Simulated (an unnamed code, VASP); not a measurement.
# SbAs: VASP beside the unnamed code, part 2 of 2

Aim: how closely do two programs agree when they are given the same cell, functional and k mesh? The cell is taken from a series of runs on this material, whose earlier steps may have relaxed, scaled, displaced or heated it; both programs get it as it stands.

VASP 6.6.1 and the unnamed code.

So far: The structure; VASP: zone-centre phonons, RPBE.

**3. The unnamed code: zone-centre phonons, RPBE**

Level of this step: the unnamed code beside VASP: Kohn-Sham DFT, plane waves, RPBE (unnamed code).

The unnamed code runs on its default PAW (the set named soft_2) files.

The same cell, functional, mesh and smearing now go to the unnamed code, which takes its cutoff from its data sets.

input.yaml reads:

```yaml
crystal:
  lattice:
    - [2.0557699218, 1.1868993177, 3.8819351096]
    - [-2.0557699218, 1.1868993177, 3.8819351096]
    - [0.0, -2.3737986354, 3.8819351096]
  atoms:
    - { symbol: Sb, position: [0.2271500476, 0.2271500476, 0.2271500476] }
    - { symbol: As, position: [0.7728479524, 0.7728479524, 0.7728479524] }
kpoints:
  mp_grid: { grid: [15, 15, 15] }
hamiltonian:
  xc: rpbe
scf:
  occupations: { method: methfessel_paxton, width: 0.2 }
output:
  eigenvalues: true
phonons:
  method: dfpt
```

Launch:

```sh
$ dft run input.yaml --threads 8 --pin off --max-ram 14336MiB --backend cpu --events-out ev --progress --plain --runs-dir out
```

Numbers of over 12 decimals in the logs are rounded to 6 here.

Log:

```text
Engine: dft, x86_64-unknown-linux-gnu
Pseudopotentials: kind: paw
Pseudopotential: Sb, paw, valence charge 15, recommended cutoff 420 eV (normal), Sb.paw
Pseudopotential: As, paw, valence charge 15, recommended cutoff 420 eV (normal), As.paw
Functional definition: RPBE
  parameter kappa = 0.804
  parameter beta = 0.066725
  exchange = rpbe_x(kappa = kappa, mu = beta*pi^2/3)
  correlation = pbe_c(beta = beta)
Crystal: 2 atoms, lattice volume = 56.831 Å³
Basis set: ecut = 420 eV, 1117 PW (Γ), exchange–correlation on 64×64×64 points (8 copies of the dense FFT grid, shifted against one another)
Bands: 19, of which v1, the nominal top of the filled ones, is band 15 counted from 1 (14 counted from 0)
Symmetry: 6 space group operations
k-points: 904 of 3375 (irreducible under 2 space group operations, time reversal used)
Non-local potential: Sb, projectors of the file, l = 0: 2, l = 1: 2, l = 2: 2, l = 3: 2
Non-local potential: As, projectors of the file, l = 0: 2, l = 1: 2, l = 2: 3, l = 3: 1
PAW form: soft (Blöchl's): semilocal exchange-correlation on the pseudo side does not see the compensation charge
PAW frozen core: Sb, regenerated for the run's functional, and the local potential with it (the file was generated under x = pbe(κ = 0.804, μ = 0.219515), c = pbe(β = 0.066725))
PAW frozen core: As, regenerated for the run's functional, and the local potential with it (the file was generated under x = pbe(κ = 0.804, μ = 0.219515), c = pbe(β = 0.066725))
PAW one-centre angular grid: Sb, 590 points (default); XC on 64 Gauss nodes
PAW one-centre angular grid: As, 590 points (default); XC on 64 Gauss nodes
Initial density: superposition of atomic densities (neutral atoms: chi_scale 0, normalization atom), corrected by the library's trained network
Initial wavefunctions: pseudopotential atomic-orbital guess
Functional: x = rpbe, c = pbe(β = 0.066725)
SCF iter   1: F=—  HF=-11355.185432 eV  |F-HF|=—  |Δ(HF+E_count)|=         —  Δρ=2.84e-3  dr2=3.37e-3  ethr=1.77e-3  ⟨swp⟩=5.2  Hψ=81377  notcnv=0
preconditioner: auto → Kerker (q_TF=auto, 2.453 Å⁻¹)  [metal: Δε(μ)=0.070 eV  Ē_g=8.972 eV  σ=0.200 eV  W_gap=0.29  n_scr=14 (ndim 8)  ℏωp=15.6 eV  f_vac=0.010  D(μ)=0.27/eV (n_scr^D=0)]
SCF iter   2: F=—  HF=-11355.184332 eV  |F-HF|=—  |Δ(HF+E_count)|=   1.10e-3  S|Δr|=    0.00e0  Δρ=1.32e-3  dr2=7.82e-4  ethr=1.12e-5  ⟨swp⟩=2.0  Hψ=34687  notcnv=0
SCF iter   3: F=—  HF=-11355.184565 eV  |F-HF|=—  |Δ(HF+E_count)|=   2.33e-4  S|Δr|=    0.00e0  Δρ=5.11e-4  dr2=1.24e-4  ethr=2.61e-6  ⟨swp⟩=3.0  Hψ=30936  notcnv=0
SCF iter   4: F=—  HF=-11355.184637 eV  |F-HF|=—  |Δ(HF+E_count)|=   7.21e-5  S|Δr|=    0.00e0  Δρ=1.79e-4  dr2=2.43e-5  ethr=4.15e-7  ⟨swp⟩=2.0  Hψ=30753  notcnv=0
SCF iter   5: F=—  HF=-11355.184657 eV  |F-HF|=—  |Δ(HF+E_count)|=   1.96e-5  S|Δr|=    0.00e0  Δρ=8.27e-5  dr2=6.80e-6  ethr=8.09e-8  ⟨swp⟩=3.0  Hψ=31430  notcnv=0
SCF iter   6: F=—  HF=-11355.184664 eV  |F-HF|=—  |Δ(HF+E_count)|=   6.90e-6  S|Δr|=    0.00e0  Δρ=2.74e-5  dr2=7.74e-7  ethr=2.27e-8  ⟨swp⟩=2.0  Hψ=21790  notcnv=0
SCF iter   7: F=—  HF=-11355.184665 eV  |F-HF|=—  |Δ(HF+E_count)|=   1.06e-6  S|Δr|=    0.00e0  Δρ=1.02e-5  dr2=6.20e-8  ethr=2.58e-9  ⟨swp⟩=2.0  Hψ=21819  notcnv=0
SCF iter   8: F=—  HF=-11355.184665 eV  |F-HF|=—  |Δ(HF+E_count)|=   4.38e-8  S|Δr|=    0.00e0  Δρ=3.69e-6  dr2=1.06e-8  ethr=2.07e-10  ⟨swp⟩=2.5  Hψ=29640  notcnv=0
SCF iter   9: F=—  HF=-11355.184665 eV  |F-HF|=—  |Δ(HF+E_count)|=   1.12e-8  S|Δr|=    0.00e0  Δρ=1.36e-6  dr2=1.65e-9  ethr=3.54e-11  ⟨swp⟩=2.0  Hψ=26329  notcnv=0
SCF iter  10: F=—  HF=-11355.184665 eV  |F-HF|=—  |Δ(HF+E_count)|=  8.33e-10  S|Δr|=    0.00e0  Δρ=4.29e-7  dr2=2.26e-10  ethr=5.49e-12  ⟨swp⟩=2.0  Hψ=30757  notcnv=0
SCF iter  11: F=—  HF=-11355.184665 eV  |F-HF|=—  |Δ(HF+E_count)|=  1.49e-10  S|Δr|=    0.00e0  Δρ=1.63e-7  dr2=2.35e-11  ethr=1.00e-12  ⟨swp⟩=2.2  Hψ=30018  notcnv=0
SCF iter  12: F=-11355.184665 eV  HF=-11355.184665 eV  |F-HF|=0.00e0  |Δ(HF+E_count)|=  1.82e-11  S|Δr|=    0.00e0  Δρ=4.41e-8  dr2=2.20e-12  ethr=1.00e-12  ⟨swp⟩=6.0  Hψ=70511  notcnv=0
SCF 1 converged in 12 iterations: F = -11355.184665 eV  dr2 = 2.20e-12
  greatest PAW one-centre occupation: 0.999 electrons in one spin orbital (limit 2), on the As atom at site 1 (counted from 0), in its partial waves of l = 2
DFPT response loops at Γ: preconditioner auto → Kerker (q_TF=auto, 2.453 Å⁻¹) (partly filled bands, converged f_vac=0.011); β = 1.00, the filter's whole step (`scf.mixing.beta` (0.50) is not read by the response loops under this deck's `scf.mixing.preconditioner`; to damp them name `kerker` or `kerker_dos`, under which they read `scf.mixing.beta`, and type it under 1.00, their step now; both keys bind the ground state too); Broyden in place of MSR1
SCF converged after 12 iterations
Stability not checked: this state was not tested for a lower state beside it, because cold or Methfessel-Paxton smearing, or corrected tetrahedra, fill the levels in a way that the test cannot read (fill_not_monotonic; see scf.lower_state_search)
Free energy (F): -11355.184665 eV
Harris-Foulkes:  -11355.184665 eV  (|F-HF|=0.00e0)
Internal energy: -11355.184894 eV  (E = F + TS)
E sigma→0 (E₀):  -11355.184722 eV
Entropy (-TS):   0.000229 eV (0.114 meV/atom)
Fermi energy:    9.125375 eV
Step filling:    the computed levels leave a gap of 0.0193 eV = 0.1 smearing widths at the electron count; against every level under it full and every level over it empty, smearing changes F+E_penalty+E_count by +0.036 meV and its σ→0 estimate by -0.021 meV
--- Per-component energies (eV) ---
  E_band       = -437.214829
  E_kinetic    = 307.071148
  E_local      = -3475.740739  (includes V_loc(G=0)·N_el)
  E_nonlocal   = -310.992883
  E_hartree    = 1737.312806
  E_xc         = -216.911392
  E_vxc        = -173.753608  (∫ρ·V_xc dr)
  E_paw        = -6423.692836  (= ΣΔE_a)
  E_vpaw       = -258.424342  (= ΣTr[D̂ρ^β])
  E_aug_tail   = 0.000006  (compensation charges beyond the density's cutoff)
  E_ewald      = -2971.987026
  E_core_change = -0.243976  (= ΣΔE_core)
  E_smearing   = 0.000229  (= −TS)
  E_closure    = -0.000000  (closes the sum)
  Σ components = -11355.184665   (vs F -11355.184665, Δ=0.00e0)
--- Band table (eV; the first three rows and the last of 904) ---
  k-point 0: bands = [... 11 lower, 3.2567, 6.8822, 7.3959, 7.3959, 10.7265, 11.7340, 11.7340, 15.3800]
  k-point 1: bands = [... 11 lower, 3.1167, 6.9153, 7.3413, 7.3612, 10.8162, 11.5948, 11.6872, 14.9713]
  k-point 2: bands = [... 11 lower, 2.7250, 6.9111, 7.2679, 7.3284, 10.8566, 11.3364, 11.5355, 14.4678]
  k-point 903: bands = [... 11 lower, 0.2888, 6.9440, 7.5324, 9.0081, 9.6286, 10.1585, 11.1456, 15.9981]
--- Phonons (Γ-DFPT): 4 representative perturbations + reference, on 904 of 3375 k-points (Σ response iterations 12) ---
  k mesh reduced under 2 symmetry operations, with k and −k counted as one. Each operation leaves every solved perturbation unchanged. A smaller set is not used because it would not reduce the number of displacements times k-points to solve
  ASR residual: 3.717e-5 → 0.000e0 eV/Å²; symmetrization residual: 4.376e-5 eV/Å²
  ASR residual per site (eV/Å²): 3.72e-5 2.71e-5
  Γ frequencies (cm⁻¹): 0.00 0.00 0.00 147.70 147.70 193.80
  non-analytic LO–TO correction: not included (Born effective charges unavailable; polar crystals: no LO–TO splitting at Γ)
```

The job ended after 69 s (8 threads of Intel Xeon Platinum 8259CL at 2.50GHz (Skylake/Cascade Lake), shared host; peak memory 3 GiB).

**4. Differences**

Known differences besides the potentials themselves: the data sets hold 30 valence electrons in the unnamed code (on its default PAW (the set named soft_2) files) and 10 in VASP; the cutoff is 420 eV in the unnamed code and 500 eV in VASP; the unnamed code makes its cores anew for this functional, VASP keeps those of its PBE data sets. Total energies have different zeros and are not compared.

Both answers:

```
                  quantity  unnamed  VASP  difference
optical mode 1 to 2 (cm⁻¹)   147.7  149.1     -0.97 %
     optical mode 3 (cm⁻¹)   193.8  195.6     -0.90 %
```

Modes are paired by rising frequency, not by their patterns, so a pair may set unlike modes beside each other; they are those without the splitting of longitudinal modes.

**5. Summary of results**

- r.m.s. difference of the optical zone-centre modes, each program's sorted by frequency (zone-centre phonons, RPBE): 1.6 cm⁻¹
- difference in optical mode 1 to 2 (zone-centre phonons, RPBE): -1.0 %

The r.m.s. difference of the optical zone-centre modes, each program's sorted by frequency is 1.6 cm⁻¹ (zone-centre phonons, RPBE). The data sets hold unlike numbers of valence electrons (30 in the unnamed code and 10 in VASP), so part of the differences may come from the potentials. Among the rows given in per cent, the largest difference of the zone-centre phonons, RPBE pair is in optical mode 1 to 2, -1.0 %. Such differences can come from data sets, numerical settings and the points named under the comparisons, not from the functional's error against experiment.

[Lines on the potential files, build, host, timing and source positions are cut from VASP's logs without a mark.]

[Logs are printed without paths, hosts, clocks, repeated set-up lines and the standing remarks that a program may print on its own settings, such as how far it seeks lower states.]

[Hosts, paths, dates, database ids (printed as entryN), source tags and the programs' standing remarks are cut or masked in the printed files.]

[VASP runs that did not converge can be left out without a line of their own.]
